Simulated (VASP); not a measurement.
## TaC with LDA: from relaxation to properties

Wanted: the relaxed cell of TaC and its properties. The steps: full relaxation (LDA), second relaxation, single point with fields (LDA), band structure (LDA), density of states (LDA), zone-centre phonons (LDA), volume scan with LDA and fit for LDA. The start is a cell from a database of measured crystal structures.

Main program and level: VASP 6.6.1; LDA; plane waves and PAW (Ta_pv, C).

This is a report of a sequence of runs, with most program output left out.

The database entry behind the starting cell differs from later determinations by our own check (0.1 to 0.3 % short, probably kX units), so it need not match the best structure at ambient conditions.

### 1. Set-up

Before any relaxation, the start is as follows. It takes space group Fm-3m (No. 225, cubic). The conventional cell has a = 4.446 Å, b = 4.446 Å, c = 4.446 Å, α = 90.00°, β = 90.00°, γ = 90.00°. Nearest to Ta lie 6 C at 2.22 Å. Nearest to C lie 6 Ta at 2.22 Å. Farther neighbours are not listed.

As a file:

```
Ta C
1.0
     0.00000    2.22300    2.22300
     2.22300    0.00000    2.22300
     2.22300    2.22300    0.00000
Ta C
1 1
Direct
  0.00000 0.00000 0.00000
  0.50000 0.50000 0.50000
```

### 2. Full relaxation (LDA)

Properties are meant for the cell that this level of theory prefers, so cell and atoms are relaxed first (ISIF = 3) until forces and stress are small; EDIFFG sets the threshold. LDA, the lowest rung, knows the local density alone.

Contents of INCAR:

```
SYSTEM = TaC
PREC = Accurate
ENCUT = 520
EDIFF = 1E-06
NELM = 100
ISMEAR = 0
SIGMA = 0.05
LREAL = .FALSE.
ALGO = Normal
GGA = CA
NBANDS = 13
LASPH = .TRUE.
LORBIT = 11
LWAVE = .FALSE.
LCHARG = .FALSE.
KPAR = 2
IBRION = 2
NSW = 60
ISIF = 3
EDIFFG = -0.01
```

Contents of POSCAR:

```
TaC
1.0
    0.0000000000      2.2230000000      2.2230000000
    2.2230000000      0.0000000000      2.2230000000
    2.2230000000      2.2230000000      0.0000000000
Ta C
1 1
Direct
    0.0000000000      0.0000000000      0.0000000000
    0.5000000000      0.5000000000      0.5000000000
```

Contents of KPOINTS:

```
Automatic mesh
0
Gamma
7 7 7
0 0 0
```

Potentials, in the order of the species: Ta_pv and C (LDA family, release 64).

Started as:

```sh
mpirun -np 2 vasp_std
```

It took 8.6 s on 2 MPI ranks of AMD EPYC 7R43, shared host; peak memory 0.2 GiB.

This run has no spin polarisation. Its electron count is odd, so without a moment it is a metal by construction. The k-mesh is coarse for a metal. The run keeps the 48 symmetry operations of its start, so it cannot find a distortion of lower symmetry.

The steps of the relaxation:

```
step  energy less that of the first step (eV)  largest force (eV/Å)  pressure (GPa)  volume (Å³)
   1                                   0.0000                0.0000           -5.83        21.97
   2                                   0.0364                0.0000           16.30        20.72
   3                                  -0.0067                0.0000           -0.09        21.61
```

```
conventional cell, symmetrised  before  after  change
                         a (Å)   4.446  4.422  -0.6 %
                         b (Å)   4.446  4.422  -0.6 %
                         c (Å)   4.446  4.422  -0.6 %
              volume (Å³/atom)   10.99  10.81  -1.6 %
```

The relaxed structure:

```cif
data_structure
_symmetry_space_group_name_H-M 'P 1'
_symmetry_Int_Tables_number 1
_cell_length_a 3.1265
_cell_length_b 3.1265
_cell_length_c 3.1265
_cell_angle_alpha 60.000
_cell_angle_beta 60.000
_cell_angle_gamma 60.000
_cell_volume 21.61
loop_
_atom_site_label
_atom_site_type_symbol
_atom_site_fract_x
_atom_site_fract_y
_atom_site_fract_z
_atom_site_occupancy
Ta1 Ta 0.00000 0.00000 0.00000 1
C2 C 0.50000 0.50000 0.50000 1
```

This step gave:

```yaml
electrons: 15
bands: 13
irreducible_k_points: 20
symmetry_operations: 48
free_energy_toten: -24.29 eV
energy_at_zero_smearing: -24.29 eV
fermi_energy: 8.487 eV
pressure: -0.09433 GPa
metallic: yes
scf_cycles_over_all_ionic_steps: 26
```

It ends with forces that vanish by symmetry and a pressure of -0.09 GPa. The volume lies -1.6 % from that of the database's start, which holds the thermal and zero-point expansion of its experiment.

### 3. Second relaxation

The basis stayed that of the start cell while the cell moved. A rerun from the cell reached resets it; the error of the finite cutoff stays. The mesh changes with the cell too.

INCAR is that of step 2.

Contents of POSCAR:

```
TaC
1.0
    0.0000000000      2.2107645693      2.2107645693
    2.2107645693      0.0000000000      2.2107645693
    2.2107645693      2.2107645693      0.0000000000
Ta C
1 1
Direct
    0.0000000000      0.0000000000      0.0000000000
    0.5000000000      0.5000000000      0.5000000000
```

Contents of KPOINTS:

```
Automatic mesh
0
Gamma
8 8 8
0 0 0
```

Started as:

```sh
mpirun -np 2 vasp_std
```

It took 5.4 s on 2 MPI ranks; peak memory 0.19 GiB; 9.5 s of CPU time.

Little changed from the start: no atom moved by 0.005 Å and no cell edge by 0.1 %.

Numbers from this step:

| Quantity | Value |
| --- | --- |
| irreducible k-points | 29 |
| free energy (TOTEN) | -24.28 eV |
| energy at zero smearing | -24.28 eV |
| Fermi energy | 8.792 eV |
| pressure | 0.02171 GPa |
| SCF cycles over all ionic steps | 12 |

It ends with forces that vanish by symmetry and a pressure of 0.02 GPa. The volume moved by under 0.01 %: the run met its threshold at the first step.

### 4. Single point with fields (LDA)

A single point on the relaxed cell gives a clean self-consistent state, with density, ELF and potential written out.

Changes to INCAR since step 3:

```diff
@@ -14,7 +14,5 @@
 LWAVE = .FALSE.
-LCHARG = .FALSE.
-KPAR = 2
-IBRION = 2
-NSW = 60
-ISIF = 3
-EDIFFG = -0.01
+LCHARG = .TRUE.
+ISIF = 2
+LELF = .TRUE.
+LVHAR = .TRUE.
```

POSCAR is that of step 3.

KPOINTS is that of step 3.

Started as:

```sh
mpirun -np 2 vasp_std
```

The job ended after 6.2 s (2 MPI ranks; peak memory 0.18 GiB).

This step gave:

```
SCF cycles : 12
bands      : 14
pressure   : 0.02384 GPa
```

Valence electrons inside each PAW sphere by angular momentum. Sphere charges, by row:

```
atom  s (e)  p (e)  d (e)  tot (e)
 Ta1  0.309  6.286  2.449    9.044
  C2   0.86  1.601      0    2.461
```

ELF in the ac plane of the conventional cell at fractional y = 0.000, with atoms of Ta and C within 0.2 Å of it. It is the smooth field of the valence electrons, not physical close to the nuclei.

Ten even steps from '0' (0.01) to '9' (0.76), each cell a mean:
```
02537953895441
45437999994354
44235777764234
54433334333445
99842455433699
69944522343798
16954400254793
38954410253795
99943544543799
77642344423577
43334455443333
54336999984245
23437986994452
02547931695440
```
Columns run along a (4.4 Å), rows up along c (4.4 Å), edges of the conventional cell, whose origin can differ from the input's. Atoms in or near the plane, at fractional coordinates: Ta at (0.00, 0.00), Ta at (0.50, 0.50), C at (0.50, 0.00), C at (0.00, 0.50).

Electrostatic potential energy in the ac plane of the conventional cell at fractional y = 0.000, with atoms of Ta and C within 0.2 Å of it. With pseudopotentials it is smooth inside the atoms' cores, unlike the true potential.

Ten even steps from '_' (-45 eV) to '@' (-2 eV), each cell a mean:
```
====**##%%==__..__%%%%**++==
++++**%%@@%%==--**@@@@##**++
**##%%@@@@@@%%%%@@@@@@@@##**
%%%%@@@@@@%%####%%@@@@@@@@%%
##%%@@@@%%********##@@@@@@%%
__--%%%%##++====++**%%@@**__
==__##%%**++======**##%%--..
..__%%%%**++======**##%%==__
--**@@@@##**++++++**%%@@%%==
%%@@@@@@@@##****##%%@@@@@@%%
##%%@@@@@@@@%%%%%%@@@@@@%%##
****##@@@@@@%%##%%@@@@%%****
==++**%%@@**____--%%%%##++==
====**##%%--..==__##%%**++==
```
Columns run along a (4.4 Å; values clipped at the 3rd and 97th percentile), rows up along c (4.4 Å), edges of the conventional cell, whose origin can differ from the input's. Atoms in or near the plane, at fractional coordinates: Ta at (0.00, 0.00), Ta at (0.50, 0.50), C at (0.50, 0.00), C at (0.00, 0.50).

Valence density in the ac plane of the conventional cell at fractional y = 0.000, with atoms of Ta and C within 0.2 Å of it. It is the smooth field of the valence electrons, not physical close to the nuclei.

Ten even steps from '0' (0.3 e/Å³) to '9' (4.2 e/Å³), each cell a mean:
```
97300233310158
64100122100025
21000001000001
00000001000000
11000133200001
32101478620013
33102699831123
33101589730023
21000256410012
10000012100000
10000000000000
32000011100013
86200133210147
98311233310269
```
Columns run along a (4.4 Å), rows up along c (4.4 Å), edges of the conventional cell, whose origin can differ from the input's. Atoms in or near the plane, at fractional coordinates: Ta at (0.00, 0.00), Ta at (0.50, 0.50), C at (0.50, 0.00), C at (0.00, 0.50).

In this run the pressure is 0.02 GPa, small enough to go on.

### 5. Band structure (LDA)

Levels along the symmetry lines show where the bands peak and cross; KPOINTS_OPT computes them in the converged potential.

Contents of INCAR:

```
SYSTEM = TaC
PREC = Accurate
ENCUT = 520
EDIFF = 1E-06
NELM = 100
ISMEAR = 0
SIGMA = 0.05
LREAL = .FALSE.
ALGO = Normal
GGA = CA
NBANDS = 19
LASPH = .TRUE.
LORBIT = 11
LWAVE = .FALSE.
LCHARG = .FALSE.
KPAR = 2
```

POSCAR is that of step 4.

KPOINTS is that of step 4.

Contents of KPOINTS_OPT:

```
Line mode
16
Line-mode
Reciprocal
  0.00000000   0.00000000   0.00000000 GAMMA
  0.50000000   0.00000000   0.50000000 X

  0.50000000   0.00000000   0.50000000 X
  0.50000000   0.25000000   0.75000000 W

  0.50000000   0.25000000   0.75000000 W
  0.37500000   0.37500000   0.75000000 K

  0.37500000   0.37500000   0.75000000 K
  0.00000000   0.00000000   0.00000000 GAMMA

  0.00000000   0.00000000   0.00000000 GAMMA
  0.50000000   0.50000000   0.50000000 L

  0.50000000   0.50000000   0.50000000 L
  0.62500000   0.25000000   0.62500000 U

  0.62500000   0.25000000   0.62500000 U
  0.50000000   0.25000000   0.75000000 W

  0.50000000   0.25000000   0.75000000 W
  0.50000000   0.50000000   0.50000000 L

  0.50000000   0.50000000   0.50000000 L
  0.37500000   0.37500000   0.75000000 K

  0.62500000   0.25000000   0.62500000 U
  0.50000000   0.00000000   0.50000000 X
```

Started as:

```sh
mpirun -np 2 vasp_std
```

It took 22 s on 2 MPI ranks; peak memory 0.22 GiB.

Spin-orbit coupling is off here; with elements this heavy it splits and shifts levels by tenths of an eV or more.

Numbers from this step:

```
bands    : 19
pressure : 0.02845 GPa
```

Electronic bands along the path, in eV, zero at the Fermi level; # counts the bands kept:

```
          point     #1     #2     #3     #4     #5     #6    #7    #8
              Γ  -1.67  -1.67  -1.67  -0.69  -0.69  -0.69  0.39  0.39
0.47 of the way  -6.10  -3.45  -2.69  -2.69   1.20   2.74  2.74  5.46
              X  -4.95  -4.75  -1.94  -1.94   2.41   3.93  3.93  6.89
0.47 of the way  -5.16  -4.93  -3.87  -0.98   3.42   3.89  3.94  6.83
              W  -5.61  -5.24  -5.24   1.40   1.40   3.94  4.89  6.43
0.53 of the way  -6.01  -5.13  -4.63  -0.07   2.51   3.91  5.44  6.54
              K  -6.20  -5.09  -4.12  -0.87   2.95   3.83  6.22  6.36
0.47 of the way  -6.63  -5.14  -4.76   0.00   2.12   2.40  3.95  8.75
              Γ  -1.67  -1.67  -1.67  -0.69  -0.69  -0.69  0.39  0.39
0.47 of the way  -5.21  -4.24  -4.24  -0.04  -0.04   0.72  5.27  5.27
              L  -9.09  -5.84  -5.84   2.51   2.51   3.54  5.35  9.95
0.47 of the way  -8.19  -5.46  -5.36   1.25   2.46   3.16  7.29  8.76
              U  -6.20  -5.09  -4.12  -0.87   2.95   3.83  6.22  6.36
0.47 of the way  -6.01  -5.13  -4.63  -0.07   2.51   3.91  5.44  6.54
              W  -5.61  -5.24  -5.24   1.40   1.40   3.94  4.89  6.43
0.47 of the way  -7.62  -5.33  -5.11   1.38   1.57   3.50  7.36  7.57
              L  -9.09  -5.84  -5.84   2.51   2.51   3.54  5.35  9.95
0.47 of the way  -8.19  -5.46  -5.36   1.25   2.46   3.16  7.29  8.76
              K  -6.20  -5.09  -4.12  -0.87   2.95   3.83  6.22  6.36
      jump to U  -6.20  -5.09  -4.12  -0.87   2.95   3.83  6.22  6.36
0.53 of the way  -5.17  -4.85  -2.72  -1.87   3.56   3.70  3.93  6.87
              X  -4.95  -4.75  -1.94  -1.94   2.41   3.93  3.93  6.89
```

Of the projections kept (Ta, C), the largest for each band there; the rest of the weight can lie on other orbitals:

```
point       #1       #2       #3       #4       #5       #6       #7       #8
    Γ  Ta 1.00  Ta 1.00  Ta 1.00   C 0.94   C 0.94   C 0.94  Ta 1.00  Ta 1.00
    X  Ta 1.00   C 0.56   C 0.80   C 0.80  Ta 1.00  Ta 1.00  Ta 1.00  Ta 0.99
    W  Ta 0.54  Ta 0.65  Ta 0.65  Ta 0.67  Ta 0.67  Ta 1.00  Ta 0.98  Ta 0.82
    K  Ta 0.68  Ta 0.55  Ta 0.52  Ta 0.71  Ta 1.00  Ta 0.81  Ta 0.81  Ta 0.89
    Γ  Ta 1.00  Ta 1.00  Ta 1.00   C 0.94   C 0.94   C 0.94  Ta 1.00  Ta 1.00
    L  Ta 0.68  Ta 0.62  Ta 0.62  Ta 0.96  Ta 0.96  Ta 0.79  Ta 0.59  Ta 0.60
```

There is no gap at this level.

### 6. Density of states (LDA)

A density of states needs more k-points than a total energy; ISMEAR = -5 takes tetrahedra, and LORBIT projects the states on the PAW spheres. The mesh is finer than in the run before.

Changes to INCAR since step 5:

```diff
@@ -5,3 +5,3 @@
 NELM = 100
-ISMEAR = 0
+ISMEAR = -5
 SIGMA = 0.05
@@ -16 +16,2 @@
 KPAR = 2
+NEDOS = 2001
```

POSCAR is that of step 5.

Contents of KPOINTS:

```
Automatic mesh
0
Gamma
11 11 11
0 0 0
```

Started as:

```sh
mpirun -np 2 vasp_std
```

The job ended after 12 s (2 MPI ranks; peak memory 0.21 GiB).

With tetrahedra the forces and stress of a metal are not exact derivatives of the energy.

This step gave:

```
SCF cycles             : 13
irreducible k-points   : 56
free energy (TOTEN)    : -24.29 eV
Fermi energy           : 8.581 eV
pressure               : -0.04880 GPa
DOS at the Fermi level : 0.6148 states/eV/cell
```

The density of states has structure finer than the step of the table below, so its rows give means over 1 eV, whole bins alone (the curve runs from -12.0 to 7.92 eV). Peaks (eV: height): total -11.6: 1.31, -5.0: 5.84, 3.5: 2.53, 4.0: 3.37; Ta d -5.0: 1.67, 2.6: 1.50, 3.5: 1.67, 4.0: 2.69; C p -5.0: 1.27, 3.5: 0.32; Ta p -11.3: 0.0789, -5.0: 0.533; Ta s -7.2: 0.0872, 3.5: 0.0957, 5.7: 0.0473, 7.2: 0.0719.

States under -12.0 eV and over 7.9 eV are left out. The density of states by energy, zero at the Fermi level; means over each step; values in states/eV/cell:

```
energy (eV)   total     Ta d      C p     Ta p     Ta s      C s
        -11   0.589   0.0604  0.00393   0.0434   0.0151    0.249
        -10  0.0170   6.1e-4   1.7e-4  0.00183   4.0e-4  0.00738
         -9  0.0134  0.00255  0.00227   2.0e-4  0.00199   4.3e-4
         -8   0.267   0.0546   0.0485  0.00604   0.0346  0.00729
         -7   0.733    0.163    0.148   0.0238   0.0738   0.0168
         -6   0.698    0.167    0.156   0.0352   0.0449   0.0125
         -5    2.76    0.906    0.638    0.170  0.00951   0.0123
         -4   0.994    0.353    0.249   0.0361  0.00434  0.00457
         -3   0.442    0.139    0.125   0.0188  0.00172  0.00173
         -2   0.263   0.0808   0.0716   0.0133  0.00110   9.2e-4
         -1   0.530    0.236   0.0950   0.0143  0.00526  0.00338
          0   0.626    0.334   0.0859  0.00812  0.00788  0.00486
          1   0.897    0.529    0.105  0.00632   0.0126  0.00858
          2    1.09    0.733    0.104  0.00557   0.0116   0.0111
          3    1.72     1.22    0.166  0.00915   0.0312   0.0118
          4    1.50     1.08    0.160   0.0108   0.0311   0.0111
          5   0.598    0.339   0.0765   0.0161   0.0321   0.0205
          6   0.627    0.315   0.0781   0.0233   0.0384   0.0343
          7   0.918    0.416   0.0831   0.0459   0.0445   0.0914
```

The finer mesh and the other smearing move the Fermi level by -0.21 eV from the 8×8×8 run, one measure of the sampling error in the zero of the bands above. Of the states within 0.3 eV of the Fermi level, the largest shares in the PAW spheres are Ta d 53 % and C p 14 %. The rest lies in smaller channels or between the spheres.

### 7. Zone-centre phonons (LDA)

Zone-centre modes test whether the atoms sit at a minimum within this cell. IBRION = 8 takes the force constants from linear response, which needs tightly converged orbitals.

Contents of INCAR:

```
SYSTEM = TaC
PREC = Accurate
ENCUT = 520
EDIFF = 1E-08
NELM = 100
ISMEAR = 1
SIGMA = 0.2
LREAL = .FALSE.
ALGO = Normal
GGA = CA
NBANDS = 13
LASPH = .TRUE.
LORBIT = 11
LWAVE = .FALSE.
LCHARG = .FALSE.
KPAR = 2
IBRION = 8
ISIF = 2
```

POSCAR is that of step 6.

Contents of KPOINTS:

```
Automatic mesh
0
Gamma
15 15 15
0 0 0
```

Started as:

```sh
mpirun -np 2 vasp_std
```

Run time: 2.6 min. Hardware: 2 MPI ranks; peak memory 0.57 GiB.

Energies printed during the response cycles are not total energies of the cell.

This step gave:

* bands: 13
* irreducible k-points: 120
* pressure of the cell: 0.03544 GPa
* largest force of the cell: 0 eV/Å
* Fermi energy: 8.510 eV

The modes at Γ (shares of kinetic energy by element, %):

```
mode  frequency (cm⁻¹)  symmetry  Ta %  C %
   1               0.0  acoustic    94    6
   2               0.0  acoustic    94    6
   3               0.0  acoustic    94    6
   4             570.0       T1u     6   94
   5             570.0       T1u     6   94
   6             570.0       T1u     6   94
```

Displacements in mode 4 (570.0 cm⁻¹), the largest set to 1:
```
Ta1  0.00  0.00 -0.07
C2   0.00  0.00  1.00
```

The three acoustic modes come out at zero, and all others are real. By the characters of their eigenvectors the optical modes sort into (cm⁻¹) infrared active: T1u 570.

### 8. Volume scan with LDA, volume scale 0.94

An equation of state needs energies on both sides of the minimum, all on one mesh and cutoff.

Contents of INCAR:

```
SYSTEM = TaC
PREC = Accurate
ENCUT = 520
EDIFF = 1E-06
NELM = 100
ISMEAR = 0
SIGMA = 0.05
LREAL = .FALSE.
ALGO = Normal
GGA = CA
NBANDS = 13
LASPH = .TRUE.
LORBIT = 11
LWAVE = .FALSE.
LCHARG = .FALSE.
KPAR = 2
ISIF = 2
```

Contents of POSCAR:

```
TaC
1.0
    0.0000000000      2.1656342617      2.1656342617
    2.1656342617      0.0000000000      2.1656342617
    2.1656342617      2.1656342617      0.0000000000
Ta C
1 1
Direct
    0.0000000000      0.0000000000      0.0000000000
    0.5000000000      0.5000000000      0.5000000000
```

Contents of KPOINTS:

```
Automatic mesh
0
Gamma
8 8 8
0 0 0
```

Started as:

```sh
mpirun -np 2 vasp_std
```

Wall time 5.2 s (2 MPI ranks); peak memory 0.19 GiB.

The scan keeps the cell's shape and the fractional positions fixed.

Numbers from this step:

```yaml
scf_cycles: 12
irreducible_k_points: 29
free_energy_toten: -24.19 eV
energy_at_zero_smearing: -24.18 eV
fermi_energy: 9.484 eV
pressure: 25.27 GPa
```

The pressure here is 25.27 GPa.

### 9. Volume scan with LDA, volume scale 0.96

INCAR is that of step 8.

Contents of POSCAR:

```
TaC
1.0
    0.0000000000      2.1808857097      2.1808857097
    2.1808857097      0.0000000000      2.1808857097
    2.1808857097      2.1808857097      0.0000000000
Ta C
1 1
Direct
    0.0000000000      0.0000000000      0.0000000000
    0.5000000000      0.5000000000      0.5000000000
```

KPOINTS is that of step 8.

Started as:

```sh
mpirun -np 2 vasp_std
```

It took 5.2 s on 2 MPI ranks; peak memory 0.19 GiB; 9.4 s of CPU time.

This step gave:

```yaml
free_energy_toten: -24.24 eV
energy_at_zero_smearing: -24.24 eV
fermi_energy: 9.246 eV
pressure: 15.96 GPa
```

The pressure falls from 25.27 to 15.96 GPa.

The run ends at a pressure of 15.96 GPa.

[end of part 1 of 2]

[Lines on the potential files, build, host, timing and source positions are cut from VASP's logs without a mark.]

[Logs are printed without paths, hosts, clocks, repeated set-up lines and the standing remarks that a program may print on its own settings, such as how far it seeks lower states.]

[Hosts, paths, dates, database ids (printed as entryN), source tags and the programs' standing remarks are cut or masked in the printed files.]

[A measured line is paired with the nearest computed mode of its activity, which favours agreement.]

[In band tables of VASP the shares of atoms and orbitals are scaled to a sum of 1 inside the atoms' spheres.]
